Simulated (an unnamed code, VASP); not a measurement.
# MgAl2C2 (P-3m1) in two plane-wave programs

One calculation is typed for both programs; each brings its own data sets. How far apart do they land? The cell is taken from a series of runs on this material, whose earlier steps may have relaxed, scaled, displaced or heated it; both programs get it as it stands.

Calculated with the unnamed code; plane waves, with VASP 6.6.1 beside it; HSE06.

**1. Set-up**

Symmetry: P-3m1, No. 164, trigonal system. Conventional cell: a = 3.375 Å, b = 3.375 Å, c = 5.774 Å, α = 90.00°, β = 90.00°, γ = 120.00°. Nearest to Mg lie 6 C at 2.49 Å. Nearest to Al lie 4 C at 2.00 to 2.20 Å. Nearest to C lie 4 Al at 2.00 to 2.20 Å and 3 Mg at 2.49 Å. Farther neighbours are not listed.

Structure file:

```cif
data_structure
_symmetry_space_group_name_H-M 'P-3m1'
_symmetry_Int_Tables_number 164
_cell_length_a 3.3753
_cell_length_b 3.3753
_cell_length_c 5.7735
_cell_angle_alpha 90.000
_cell_angle_beta 90.000
_cell_angle_gamma 120.000
_cell_volume 56.97
loop_
_atom_site_label
_atom_site_type_symbol
_atom_site_symmetry_multiplicity
_atom_site_Wyckoff_symbol
_atom_site_fract_x
_atom_site_fract_y
_atom_site_fract_z
_atom_site_occupancy
Mg1 Mg 1 a 0.00000 0.00000 0.00000 1
Al1 Al 2 d 0.66667 0.33333 0.34992 1
C1 C 2 d 0.33333 0.66667 0.26941 1
```

**2. VASP: single point, HSE06**

A single point takes one fixed geometry, so differences don't come from the geometry; what else differs is listed under the comparison.

Lines of VASP's logs that name or quote its potential files are left out.

The run reads the wave functions of an earlier VASP run, which isn't shown here.

The input, INCAR:

```
SYSTEM = MgAl2C2
PREC = Accurate
ENCUT = 520
EDIFF = 1E-06
NELM = 100
ISMEAR = -1
SIGMA = 0.01
LREAL = .FALSE.
ALGO = Normal
LHFCALC = .TRUE.
AEXX = 0.25
GGA = PE
HFSCREEN = 0.208
LASPH = .TRUE.
NBANDS = 14
PRECFOCK = Fast
LORBIT = 11
LWAVE = .FALSE.
LCHARG = .FALSE.
KPAR = 8
ISIF = 2
```

The input, POSCAR:

```
MgAl2C2
1.0
    3.3753489313      0.0000000000      0.0000000000
   -1.6876744656      2.9231379211      0.0000000000
    0.0000000000      0.0000000000      5.7735252207
Mg Al C
1 2 2
Direct
    0.0000000000      0.0000000000      0.0000000000
    0.6666666667      0.3333333333      0.3499243288
    0.3333333333      0.6666666667      0.6500756712
    0.3333333333      0.6666666667      0.2694062518
    0.6666666667      0.3333333333      0.7305937482
```

The input, KPOINTS:

```
Automatic mesh
0
Gamma
6 6 4
0 0 0
```

PAW data sets: Mg, Al and C (PBE family, release 64).

On the command line:

```
mpirun -np 8 vasp_std
```

Numbers of over 12 decimals in the logs are rounded to 6 here.

What it wrote:

```text
[banner, memory and clock lines left out]
running    8 mpi-ranks, on    1 nodes
 distrk:  each k-point on    1 cores,    8 groups
 distr:  one band on    1 cores,    1 groups

 POSCAR found type information on POSCAR MgAlC
 POSCAR found :  3 types and       5 ions
|                                                                             |
|           W    W    AA    RRRRR   N    N  II  N    N   GGGG   !!!           |
|           W    W   A  A   R    R  NN   N  II  NN   N  G    G  !!!           |
|           W    W  A    A  R    R  N N  N  II  N N  N  G       !!!           |
|           W WW W  AAAAAA  RRRRR   N  N N  II  N  N N  G  GGG   !            |
|           WW  WW  A    A  R   R   N   NN  II  N   NN  G    G                |
|           W    W  A    A  R    R  N    N  II  N    N   GGGG   !!!           |
|                                                                             |
|     For optimal performance we recommend to set                             |
|       NCORE = 2 up to number-of-cores-per-socket                            |
|     NCORE specifies how many cores store one orbital (NPAR=cpu/NCORE).      |
|     This setting can greatly improve the performance of VASP for DFT.       |
|     The default, NCORE=1 might be grossly inefficient on modern             |
|     multi-core architectures or massively parallel machines. Do your        |
|     Unfortunately you need to use the default for GW and RPA                |
|     calculations (for HF NCORE is supported but not extensively tested      |
|     yet).                                                                   |
|                                                                             |

 LDA part: xc-table for (Slater+PW92), standard interpolation
 found WAVECAR, reading the header
 POSCAR, INCAR and KPOINTS ok, starting setup
 FFT: planning ... GRIDC
 FFT: planning ... GRID_SOFT
 FFT: planning ... GRID
 reading WAVECAR
 the WAVECAR file was read successfully
 initial charge from wavefunction
 entering main loop
       N       E                     dE             d eps       ncg     rms          rms(c)
DAV:   1    -0.315854080048E+02   -0.31585E+02   -0.10429E+00   906   0.625E+00    0.128E+01
DAV:   2    -0.315912905028E+02   -0.58825E-02   -0.14655E-02   852   0.817E-01    0.832E+00
DAV:   3    -0.315898480953E+02    0.14424E-02   -0.47406E-04   894   0.190E-01    0.497E+00
DAV:   4    -0.315892874056E+02    0.56069E-03   -0.14606E-04   846   0.880E-02    0.291E+00
DAV:   5    -0.315891102902E+02    0.17712E-03   -0.59094E-05   840   0.517E-02    0.168E+00
DAV:   6    -0.315890503810E+02    0.59909E-04   -0.14170E-05   922   0.274E-02    0.957E-01
DAV:   7    -0.315890294100E+02    0.20971E-04   -0.50337E-06   810   0.174E-02    0.551E-01
DAV:   8    -0.315890222414E+02    0.71686E-05   -0.15837E-06   528   0.104E-02    0.322E-01
DAV:   9    -0.315890199721E+02    0.22693E-05   -0.91824E-07   450   0.837E-03    0.182E-01
DAV:  10    -0.315890192554E+02    0.71666E-06   -0.26103E-07   444   0.440E-03
   1 F= -.31589019E+02 E0= -.31589019E+02  d E =-.107531E-11
```

Parts of OUTCAR (step 2):

```text
ion  position               nearest neighbor table
   1  0.000  0.000  0.000-   4 2.49   5 2.49   4 2.49   5 2.49   5 2.49   4 2.49   2 2.81   3 2.81
                             3 2.81   2 2.81   3 2.81   2 2.81
   2  0.667  0.333  0.350-   4 2.00   4 2.00   4 2.00   5 2.20   3 2.61   3 2.61   3 2.61   1 2.81
                             1 2.81   1 2.81
   3  0.333  0.667  0.650-   5 2.00   5 2.00   5 2.00   4 2.20   2 2.61   2 2.61   2 2.61   1 2.81
                             1 2.81   1 2.81
   4  0.333  0.667  0.269-   2 2.00   2 2.00   2 2.00   3 2.20   1 2.49   1 2.49   1 2.49
   5  0.667  0.333  0.731-   3 2.00   3 2.00   3 2.00   2 2.20   1 2.49   1 2.49   1 2.49

  LATTYP: Found a hexagonal cell.
 ALAT       =     3.3753489313
 C/A-ratio  =     1.7104972962

 Subroutine GETGRP returns: Found 12 space group operations
 (whereof 12 operations were pure point group operations)

The static configuration has the point symmetry D_3d.

 Found     24 irreducible k-points:

   k-points           NKPTS =     24   k-points in BZ     NKDIM =    144   number of bands    NBANDS=     14

   dimension x,y,z NGX =    28 NGY =   28 NGZ =   48
   dimension x,y,z NGXF=    56 NGYF=   56 NGZF=   96

   ENCUT  =  520.0 eV  38.22 Ry    6.18 a.u.   6.28  6.28 10.73*2*pi/ulx,y,z

   NELECT =      16.0000    total number of electrons

 k-points in reciprocal lattice and weights: Automatic mesh
   0.00000000  0.00000000  0.00000000       0.007
   0.16666667  0.00000000  0.00000000       0.042
   0.33333333 -0.00000000  0.00000000       0.042
   0.50000000  0.00000000  0.00000000       0.021
   0.16666667  0.16666667  0.00000000       0.042
   0.33333333  0.16666667  0.00000000       0.083
   0.33333333  0.33333333  0.00000000       0.014
   0.00000000  0.00000000  0.25000000       0.014
   0.16666667  0.00000000  0.25000000       0.042
[...]
0.33333333  0.16666667  0.50000000       0.083
   0.33333333  0.33333333  0.50000000       0.014

  exchange ACFDT corr.  =         0.00000000  see jH, gK, PRB 81, 115126

 average (electrostatic) potential at core
       1 -30.0436       2 -68.4923       3 -68.4923       4 -42.5100       5 -42.5100

 E-fermi :   6.5237

 k-point     1 :       0.0000    0.0000    0.0000
  band No.  band energies     occupation
    ...
      4       5.0191      2.00000
      5       5.0191      2.00000
      6       6.0144      2.00000
      7       6.0144      2.00000
      8       6.0914      2.00000
      9      10.6309      0.00000
     10      11.8586      0.00000
     11      14.0308      0.00000
     12      14.0308      0.00000
     13      14.1948      0.00000
    ...

 k-point     2 :       0.1667    0.0000    0.0000
  band No.  band energies     occupation
    ...
      4       3.0324      2.00000
      5       4.4677      2.00000
      6       4.4681      2.00000
      7       5.8056      2.00000
      8       6.2870      2.00000
      9      11.4933      0.00000
     10      11.7070      0.00000
     11      13.2262      0.00000
     12      14.5044      0.00000
     13      14.5715      0.00000
    ...

 k-point     3 :       0.3333   -0.0000    0.0000
  band No.  band energies     occupation
    ...
      4       0.8870      2.00000
      5       2.0207      2.00000
      6       3.6865      2.00000
      7       5.3162      2.00000
      8       5.3845      2.00000
      9       9.8076      0.00000
     10      11.8614      0.00000
     11      12.3843      0.00000
     12      14.4192      0.00000
     13      14.4299      0.00000
    ...

  Total       -0.4480458     -0.4480458     -0.2568942     -0.0000000      0.0000000      0.0000000
  in kB      -12.6015493    -12.6015493     -7.2252990     -0.0000000      0.0000000      0.0000000
  external PRESSURE =     -10.8094659 kB  Pullay stress =       0.0000000 kB

  energy-cutoff  :      520.00
  volume of cell :       56.97
      direct lattice vectors                 reciprocal lattice vectors
     3.375348931  0.000000000  0.000000000     0.296265666  0.171049062  0.000000000
    -1.687674466  2.923137921  0.000000000     0.000000000  0.342098124  0.000000000
     0.000000000  0.000000000  5.773525221     0.000000000  0.000000000  0.173204405

 POSITION                                       TOTAL-FORCE (eV/Angst)
 -----------------------------------------------------------------------------------
      0.00000      0.00000      0.00000        -0.000000      0.000000      0.000000
      1.68767      0.97438      2.02030         0.000000     -0.000000      0.003747
     -0.00000      1.94876      3.75323        -0.000000      0.000000     -0.003747
     -0.00000      1.94876      1.55542        -0.000000     -0.000000      0.072150
      1.68767      0.97438      4.21810         0.000000      0.000000     -0.072150
 -----------------------------------------------------------------------------------
    total drift:                               -0.000001     -0.000000      0.000120

  FREE ENERGIE OF THE ION-ELECTRON SYSTEM (eV)
  ---------------------------------------------------
  free  energy   TOTEN  =       -31.5890192554 eV

  energy  without entropy=      -31.5890192554  energy(sigma->0) =      -31.58901926

 total charge
# of ion       s       p       d       tot
------------------------------------------
    1        0.143   0.149   0.047   0.340
    2        0.440   0.471   0.000   0.912
    3        0.440   0.471   0.000   0.912
    4        0.834   1.580   0.000   2.414
    5        0.834   1.580   0.000   2.414
--------------------------------------------------
tot          2.692   4.252   0.047   6.992

[... 3 further parts left out ...]
```

The run ends at a pressure of -1.08 GPa, with forces up to 0.072 eV/Å.

[end of part 1 of 2]

[Lines on the potential files, build, host, timing and source positions are cut from VASP's logs without a mark.]

[Logs are printed without paths, hosts, clocks, repeated set-up lines and the standing remarks that a program may print on its own settings, such as how far it seeks lower states.]

[Hosts, paths, dates, database ids (printed as entryN), source tags and the programs' standing remarks are cut or masked in the printed files.]

[VASP runs that did not converge can be left out without a line of their own.]
